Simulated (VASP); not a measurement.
# K3Li (Fm-3m) in VASP: notebook

One crystal, K3Li, is run at these levels: LDA; tasks: single point.

Program: VASP 6.6.1. These are calculated values, not measurements. Logs are shortened: lines on timing, memory, paths and dates and some standing lists are left out, and cuts for length are marked.

## 1. The structure

It takes space group Fm-3m (No. 225, cubic). Conventional cell: a = 9.358 Å, b = 9.358 Å, c = 9.358 Å, α = 90.00°, β = 90.00°, γ = 90.00°. K (site symmetry -43m) is surrounded by 4 K at 4.05 Å and 4 Li at 4.05 Å. K (site symmetry m-3m) has 8 K at 4.05 Å as nearest neighbours. Li (site symmetry m-3m) is surrounded by 8 K at 4.05 Å.

The cell comes from a database or a generator and needn't be the stable form of this composition.

## 2. Single point, LDA

File INCAR:

```
PREC = Accurate ; ENCUT = 520
EDIFF = 1E-6 ; ISMEAR = 1
SIGMA = 0.1 ; LREAL = False
LASPH = True ; NELM = 60
ALGO = Normal ; ISIF = 2
LWAVE = False ; LCHARG = False
NBANDS = 23
```

File KPOINTS:

```
regular mesh
0
Gamma
  4 4 4
```

File POSCAR:

```
K3Li
1.0
    0.0000000000      4.6792298202      4.6792298202
    4.6792298202      0.0000000000      4.6792298202
    4.6792298202      4.6792298202      0.0000000000
K Li
3 1
Direct
    0.2500000000      0.2500000000      0.2500000000
    0.7500000000      0.7500000000      0.7500000000
    0.5000000000      0.5000000000      0.5000000000
    0.0000000000      0.0000000000      0.0000000000
```

Potentials or basis: VASP PAW LDA potentials, release 64 (K_sv, Li_sv).

Run with:

```
> cat potpaw_LDA.64/K_sv/POTCAR potpaw_LDA.64/Li_sv/POTCAR > POTCAR
> mpirun -np 1 vasp_std > vasp.out
```

OUTCAR:

```text
PREC = Accurate
   ENCUT = 520
   EDIFF = 1E-6
   ISMEAR = 1
   LREAL = False
   LASPH = True
   NELM = 60
   ISIF = 2

 ion  position               nearest neighbor table
   1  0.250  0.250  0.250-
   2  0.750  0.750  0.750-
   3  0.500  0.500  0.500-
   4  0.000  0.000  0.000-

  LATTYP: Found a face centered cubic cell.
 ALAT       =     9.3584596404

  Lattice vectors:

 A1 = (   0.0000000000,   4.6792298202,   4.6792298202)
 A2 = (   4.6792298202,   0.0000000000,   4.6792298202)
 A3 = (   4.6792298202,   4.6792298202,   0.0000000000)

Analysis of symmetry for initial positions (statically):
=====================================================================
 Subroutine PRICEL returns:
 Original cell was already a primitive cell.

 Routine SETGRP: Setting up the symmetry group for a
 face centered cubic supercell.

 Subroutine GETGRP returns: Found 48 space group operations
 (whereof 48 operations were pure point group operations)
 out of a pool of 48 trial point group operations.

The static configuration has the point symmetry O_h .

Analysis of symmetry for dynamics (positions and initial velocities):
=====================================================================
 Subroutine PRICEL returns:
 Original cell was already a primitive cell.

 Routine SETGRP: Setting up the symmetry group for a
 face centered cubic supercell.

 Subroutine GETGRP returns: Found 48 space group operations
 (whereof 48 operations were pure point group operations)
 out of a pool of 48 trial point group operations.

The dynamic configuration has the point symmetry O_h .

 Subroutine INISYM returns: Found 48 space group operations
 (whereof 48 operations are pure point group operations),
 and found     1 'primitive' translations

----------------------------------------------------------------------------------------

                                     Primitive cell

  volume of cell :     204.9053

  direct lattice vectors                    reciprocal lattice vectors
     0.000000000  4.679229820  4.679229820    -0.106855192  0.106855192  0.106855192
     4.679229820  0.000000000  4.679229820     0.106855192 -0.106855192  0.106855192
     4.679229820  4.679229820  0.000000000     0.106855192  0.106855192 -0.106855192

  length of vectors
[... 68 lines left out ...]
   NELM   =     60;   NELMIN=  2; NELMDL= -5     # of ELM steps
   EDIFF  = 0.1E-05   stopping-criterion for ELM
   LREAL  =      F    real-space projection
   EDIFFG = 0.1E-04   stopping-criterion for IOM
   NSW    =      0    number of steps for IOM
   IBRION =     -1    ionic relax: 0-MD 1-quasi-New 2-CG
   NFREE  =      0    steps in history (QN), initial steepest desc. (CG)
   ISIF   =      2    stress and relaxation
   ISYM   =      2    0-nonsym 1-usesym 2-fastsym
   POTIM  = 0.5000    time-step for ionic-motion
   TEBEG  =    0.0;   TEEND  =   0.0 temperature during run
   PSTRESS=    0.0 pullay stress
   NELECT =      30.0000    total number of electrons
   NUPDOWN=      -1.0000    fix difference up-down
   EMIN   =  10.00;   EMAX   =-10.00  energy-range for DOS
   EFERMI =   0.00;   METHOD = LEGACY
   ISMEAR =     1;   SIGMA  =   0.10  broadening in eV -4-tet -1-fermi 0-gaus
   EFERMI_NEDOS =   21; number of points for ismear=-14 and -15
   IALGO  =     38    algorithm
   IMIX   =      4    mixing-type and parameters
     AMIX     =   0.40;   BMIX     =  1.00
     AMIX_MAG =   1.60;   BMIX_MAG =  1.00
  volume/ion in A,a.u.               =      51.23       345.69
  Fermi-wavevector in a.u.,A,eV,Ry     =   0.862841  1.630533 10.129469  0.744495
  Thomas-Fermi vector in A             =   1.980703
   LORBIT       =      0    0 simple, 1 ext, 2 COOP (PROOUT), +10 PAW based schemes
   GGA     = CA    functional components
   LHFCALC =     F    Hartree Fock is set to
   AEXX    =    0.0000 exact exchange contribution
   IVDW    =     0    specifies the selected vdW correction
   LEPSILON=     F    determine dielectric tensor
   LRPA    =     F    only Hartree local field effects (RPA)
 non-spin polarized calculation
 Methfessel and Paxton  Order N= 1 SIGMA  =   0.10
  energy-cutoff  :      520.00
  volume of cell :      204.91
 maximum number of plane-waves:      5577
 NGX is ok and might be reduce to    50
   NGX = 25   NGY = 25   NGZ = 25

 number of electron      30.0000009 magnetization

 Free energy of the ion-electron system (eV)
  ---------------------------------------------------
  ext. energy  EPLUGINS =         0.00000000
  ---------------------------------------------------
  free energy    TOTEN  =        -5.14321675 eV

  energy without entropy =       -5.14440939  energy(sigma->0) =       -5.14361430

 E-fermi :   0.1390     XC(G=0):  -6.4706

 val. band max:       -0.0042648239   @ k =  -0.2500   0.2500   0.0000
 cond. band min:       0.1694871705   @ k =  -0.2500   0.2500   0.0000
 fundamental gap:      0.1737519945
 Fermi energy:         0.1389700420

 k-point     1 :       0.0000    0.0000    0.0000
  band No.  band energies     occupation
      1     -46.6635      2.00000
      2     -31.6298      2.00000
      3     -31.4296      2.00000
      4     -31.4261      2.00000
      5     -15.3737      2.00000
      6     -15.3737      2.00000
[... 197 lines left out ...]
     22       3.6703      0.00000
     23       3.8738      0.00000

------------------------ aborting loop because EDIFF is reached ----------------------------------------

  FORCE on cell =-STRESS in cart. coord.  units (eV):
  Direction    XX          YY          ZZ          XY          YZ          ZX
  --------------------------------------------------------------------------------------
  -------------------------------------------------------------------------------------
  Total        0.0019612      0.0019612      0.0019612      0.0000000      0.0000000      0.0000000
  in kB        0.0153350      0.0153350      0.0153350      0.0000000      0.0000000      0.0000000
  external PRESSURE =       0.0153350 kB  Pullay stress =       0.0000000 kB

 VOLUME and BASIS-vectors are now :
 -----------------------------------------------------------------------------
  energy-cutoff  :      520.00
  volume of cell :      204.91
      direct lattice vectors                 reciprocal lattice vectors
     0.000000000  4.679229820  4.679229820    -0.106855192  0.106855192  0.106855192
     4.679229820  0.000000000  4.679229820     0.106855192 -0.106855192  0.106855192
     4.679229820  4.679229820  0.000000000     0.106855192  0.106855192 -0.106855192

 POSITION                                       TOTAL-FORCE (eV/Angst)
 -----------------------------------------------------------------------------------
      2.33961      2.33961      2.33961         0.000000      0.000000      0.000000
      7.01884      7.01884      7.01884        -0.000000     -0.000000     -0.000000
      4.67923      4.67923      4.67923         0.000000      0.000000      0.000000
      0.00000      0.00000      0.00000         0.000000      0.000000      0.000000
 -----------------------------------------------------------------------------------
    total drift:                               -0.000000      0.000000      0.000000

  FREE ENERGIE OF THE ION-ELECTRON SYSTEM (eV)
  ---------------------------------------------------
  free  energy   TOTEN  =        -5.1432167489 eV

  energy  without entropy=       -5.1444093932  energy(sigma->0) =       -5.14361430
```

OSZICAR:

```text
N       E                     dE             d eps       ncg     rms          rms(c)
DAV:   1     0.215930425211E+03    0.21593E+03   -0.11798E+04   368   0.111E+03
DAV:   2     0.141606625014E+02   -0.20177E+03   -0.19647E+03   425   0.333E+02
DAV:   3    -0.357058310368E+01   -0.17731E+02   -0.17537E+02   601   0.733E+01
DAV:   4    -0.515366352208E+01   -0.15831E+01   -0.15691E+01   596   0.205E+01
DAV:   5    -0.520339060586E+01   -0.49727E-01   -0.49724E-01   562   0.324E+00    0.498E+00
DAV:   6    -0.516310544039E+01    0.40285E-01   -0.38834E-02   505   0.114E+00    0.326E+00
DAV:   7    -0.514142734000E+01    0.21678E-01   -0.10272E-01   619   0.109E+00    0.357E-01
DAV:   8    -0.514322686294E+01   -0.17995E-02   -0.26615E-02   523   0.754E-01    0.170E-01
DAV:   9    -0.514322371034E+01    0.31526E-05   -0.88772E-04   593   0.192E-01    0.854E-02
DAV:  10    -0.514321360617E+01    0.10104E-04   -0.10345E-04   628   0.629E-02    0.259E-02
DAV:  11    -0.514321653519E+01   -0.29290E-05   -0.16233E-05   545   0.234E-02    0.447E-03
DAV:  12    -0.514321674890E+01   -0.21372E-06   -0.17792E-06   441   0.660E-03
   1 F= -.51432167E+01 E0= -.51436143E+01  d E =0.119264E-02
```

It took 19 s on 1 thread of Intel Xeon 6975P-C (Granite Rapids), shared host; peak memory 0.27 GiB.

What came out:

- Free energy: -5.1432 eV
- Band gap on the k mesh: none (metal or under the smearing width)

Levels at points of the mesh, in eV from the Fermi level:
```
           k point  band 12  band 13  band 14  band 15  band 16  band 17  band 18  band 19
(0.00, 0.00, 0.00)   -15.27   -15.27    -2.58     1.20     1.20     1.20     1.98     1.98
(0.50, 0.00, 0.00)   -15.28   -15.28    -1.23    -1.21     1.00     1.00     1.96     1.96
(0.50, 0.50, 0.00)   -15.28   -15.27    -0.83    -0.83     0.45     0.76     0.76     0.86
```

Caveat: the cutoff is under 1.25 times the usual one of these potentials, so pressure, stress and relaxed cells hold a basis-set (Pulay) error.

## 3. Single point, LDA

This run uses another cell than the first one, of 52.65 Å³/atom, 1.028 times its volume.

File INCAR:

```
  PREC = Accurate
  ENCUT = 520
  EDIFF = 1E-6
  ISMEAR = 1
  SIGMA = 0.1
  LREAL = F
  LASPH = T
  NELM = 60
  ALGO = Normal
  ISIF = 2
  LWAVE = F
  LCHARG = F
  NBANDS = 23
```

File KPOINTS:

```
Automatic mesh
0
Gamma
  4 4 4
```

File POSCAR:

```
K3Li
1.0
    0.0000000000      4.7221609322      4.7221609322
    4.7221609322      0.0000000000      4.7221609322
    4.7221609322      4.7221609322      0.0000000000
K Li
3 1
Direct
    0.2500000000      0.2500000000      0.2500000000
    0.7500000000      0.7500000000      0.7500000000
    0.5000000000      0.5000000000      0.5000000000
    0.0000000000      0.0000000000      0.0000000000
```

Potentials or basis: VASP PAW LDA potentials, release 64 (K_sv, Li_sv).

Run with:

```
> cat potpaw_LDA.64/K_sv/POTCAR potpaw_LDA.64/Li_sv/POTCAR > POTCAR
> mpirun -np 1 vasp_std > vasp.out
```

It took 20 s on 1 thread of Intel Xeon 6975P-C (Granite Rapids), shared host; peak memory 0.26 GiB.

It converged, with:

| Item | Value |
| --- | --- |
| Free energy | -5.1415 eV |
| Band gap on the k mesh | none (metal or under the smearing width) |

Levels at points of the mesh, in eV from the Fermi level:
```
           k point  band 12  band 13  band 14  band 15  band 16  band 17  band 18  band 19
(0.00, 0.00, 0.00)   -15.28   -15.28    -2.54     1.21     1.21     1.21     2.00     2.00
(0.50, 0.00, 0.00)   -15.29   -15.29    -1.21    -1.20     1.01     1.01     1.93     1.93
(0.50, 0.50, 0.00)   -15.29   -15.29    -0.82    -0.82     0.45     0.75     0.75     0.85
```

Caveat: the cutoff is under 1.25 times the usual one of these potentials, so pressure, stress and relaxed cells hold a basis-set (Pulay) error.

## 4. Single point, LDA

This run uses another cell than the first one, of 54.07 Å³/atom, 1.056 times its volume.

File INCAR:

```
SYSTEM = K3Li
  PREC = Accurate
  ENCUT = 520
  EDIFF = 1E-6
  ISMEAR = 1
  SIGMA = 0.1
  LREAL = .False.
  LASPH = .True.
  NELM = 80
  ALGO = Normal
  ISIF = 2
  LWAVE = .False.
  LCHARG = .True.
  GGA = CA
  LELF = .True.
  LVHAR = .True.
  NBANDS = 23
```

File KPOINTS:

```
Automatic mesh
0
Gamma
  4 4 4
  0 0 0
```

File POSCAR:

```
K3Li
1.0
    0.0000000000      4.7643253144      4.7643253144
    4.7643253144      0.0000000000      4.7643253144
    4.7643253144      4.7643253144      0.0000000000
K Li
3 1
Direct
    0.2500000000      0.2500000000      0.2500000000
    0.7500000000      0.7500000000      0.7500000000
    0.5000000000      0.5000000000      0.5000000000
    0.0000000000      0.0000000000      0.0000000000
```

Potentials or basis: VASP PAW LDA potentials, release 64 (K_sv, Li_sv).

Run with:

```
> cat potpaw_LDA.64/K_sv/POTCAR potpaw_LDA.64/Li_sv/POTCAR > POTCAR
> mpirun -np 1 vasp_std > vasp.out
```

OUTCAR:

```text
SYSTEM = K3Li
   PREC = Accurate
   ENCUT = 520
   EDIFF = 1E-6
   ISMEAR = 1
   LREAL = .False.
   LASPH = .True.
   NELM = 80
   ISIF = 2
   GGA = CA

 ion  position               nearest neighbor table
   1  0.250  0.250  0.250-
   2  0.750  0.750  0.750-
   3  0.500  0.500  0.500-
   4  0.000  0.000  0.000-

  LATTYP: Found a face centered cubic cell.
 ALAT       =     9.5286506288

[... 384 lines left out ...]

  FORCE on cell =-STRESS in cart. coord.  units (eV):
  Direction    XX          YY          ZZ          XY          YZ          ZX
  --------------------------------------------------------------------------------------
  -------------------------------------------------------------------------------------
  Total       -0.3732548     -0.3732548     -0.3732548     -0.0000000     -0.0000000     -0.0000000
  in kB       -2.7649147     -2.7649147     -2.7649147     -0.0000000     -0.0000000     -0.0000000
  external PRESSURE =      -2.7649147 kB  Pullay stress =       0.0000000 kB

 VOLUME and BASIS-vectors are now :
 -----------------------------------------------------------------------------
  energy-cutoff  :      520.00
  volume of cell :      216.29
      direct lattice vectors                 reciprocal lattice vectors
     0.000000000  4.764325314  4.764325314    -0.104946654  0.104946654  0.104946654
     4.764325314  0.000000000  4.764325314     0.104946654 -0.104946654  0.104946654
     4.764325314  4.764325314  0.000000000     0.104946654  0.104946654 -0.104946654

 POSITION                                       TOTAL-FORCE (eV/Angst)
 -----------------------------------------------------------------------------------
      2.38216      2.38216      2.38216        -0.000000     -0.000000     -0.000000
      7.14649      7.14649      7.14649        -0.000000      0.000000      0.000000
      4.76433      4.76433      4.76433         0.000000      0.000000     -0.000000
      0.00000      0.00000      0.00000         0.000000     -0.000000     -0.000000
 -----------------------------------------------------------------------------------
    total drift:                               -0.000000      0.000000     -0.000000

  FREE ENERGIE OF THE ION-ELECTRON SYSTEM (eV)
  ---------------------------------------------------
  free  energy   TOTEN  =        -5.1348535621 eV

  energy  without entropy=       -5.1359817836  energy(sigma->0) =       -5.13522964
```

OSZICAR:

```text
N       E                     dE             d eps       ncg     rms          rms(c)
DAV:   1     0.211660066198E+03    0.21166E+03   -0.11863E+04   368   0.109E+03
DAV:   2     0.143208964811E+02   -0.19734E+03   -0.19234E+03   410   0.330E+02
DAV:   3    -0.368633753951E+01   -0.18007E+02   -0.17588E+02   608   0.716E+01
DAV:   4    -0.513345234286E+01   -0.14471E+01   -0.14425E+01   579   0.197E+01
DAV:   5    -0.518712853747E+01   -0.53676E-01   -0.53674E-01   553   0.336E+00    0.467E+00
DAV:   6    -0.515239903489E+01    0.34730E-01   -0.39839E-02   485   0.114E+00    0.303E+00
DAV:   7    -0.513320114396E+01    0.19198E-01   -0.83380E-02   634   0.974E-01    0.313E-01
DAV:   8    -0.513486930233E+01   -0.16682E-02   -0.21514E-02   509   0.651E-01    0.145E-01
DAV:   9    -0.513485751263E+01    0.11790E-04   -0.54565E-04   601   0.125E-01    0.783E-02
DAV:  10    -0.513485337618E+01    0.41364E-05   -0.45486E-05   626   0.510E-02    0.123E-02
DAV:  11    -0.513485356206E+01   -0.18588E-06   -0.61696E-06   537   0.127E-02
   1 F= -.51348536E+01 E0= -.51352296E+01  d E =0.112822E-02
```

stdout:

```text
POSCAR found type information on POSCAR K Li
 POSCAR found :  2 types and       4 ions
 scaLAPACK will be used
 LDA part: xc-table for (Slater(with rela. corr.)+CA(PZ))
 , standard interpolation
 POSCAR, INCAR and KPOINTS ok, starting setup
 FFT: planning ... GRIDC
 FFT: planning ... GRID_SOFT
 FFT: planning ... GRID
 WAVECAR not read
 entering main loop
```

Wall time 21 s (1 thread of Intel Xeon 6975P-C (Granite Rapids), shared host); peak memory 0.26 GiB.

Results:

- Free energy: -5.1349 eV
- Band gap on the k mesh: none (metal or under the smearing width)

Caveat: the cutoff is under 1.25 times the usual one of these potentials, so pressure, stress and relaxed cells hold a basis-set (Pulay) error.

## 5. Single point, LDA

This run uses another cell than the first one, of 55.50 Å³/atom, 1.083 times its volume.

File INCAR:

```
PREC     = Accurate       # precision mode
ENCUT    = 520            # plane-wave cutoff, eV
EDIFF    = 1E-6           # SCF threshold, eV
ISMEAR   = 1              # smearing method
SIGMA    = 0.1            # smearing width, eV
LREAL    = False          # projectors in reciprocal space
LASPH    = True           # aspherical terms in the spheres
NELM     = 60             # most SCF steps
ALGO     = Normal         # electronic algorithm
ISIF     = 2              # what is computed and relaxed
LWAVE    = False          # write WAVECAR
LCHARG   = False          # write CHGCAR
GGA      = CA             # functional
NBANDS   = 23             # bands
```

File KPOINTS:

```
regular mesh
0
Gamma
  4 4 4
```

File POSCAR:

```
K3Li
1.0
    0.0000000000      4.8057563097      4.8057563097
    4.8057563097      0.0000000000      4.8057563097
    4.8057563097      4.8057563097      0.0000000000
K Li
3 1
Direct
    0.2500000000      0.2500000000      0.2500000000
    0.7500000000      0.7500000000      0.7500000000
    0.5000000000      0.5000000000      0.5000000000
    0.0000000000      0.0000000000      0.0000000000
```

Run with:

```
> cat potpaw_LDA.64/K_sv/POTCAR potpaw_LDA.64/Li_sv/POTCAR > POTCAR
> mpirun -np 1 vasp_std > vasp.out
```

It took 27 s on 1 thread of Intel Xeon 6975P-C (Granite Rapids), shared host; peak memory 0.29 GiB.

Results (log left out):

```
Free energy            : -5.1240 eV
Band gap on the k mesh : none (metal or under the smearing width)
```

Levels at points of the mesh, in eV from the Fermi level:
```csv
k point,band 12,band 13,band 14,band 15,band 16,band 17,band 18,band 19
"(0.00, 0.00, 0.00)",-15.31,-15.31,-2.46,1.22,1.22,1.22,2.03,2.03
"(0.50, 0.00, 0.00)",-15.32,-15.32,-1.18,-1.16,1.02,1.02,1.88,1.88
"(0.50, 0.50, 0.00)",-15.32,-15.32,-0.80,-0.79,0.44,0.72,0.72,0.84
```

Caveat: the cutoff is under 1.25 times the usual one of these potentials, so pressure, stress and relaxed cells hold a basis-set (Pulay) error.

(Part 1 of 2 ends here.)
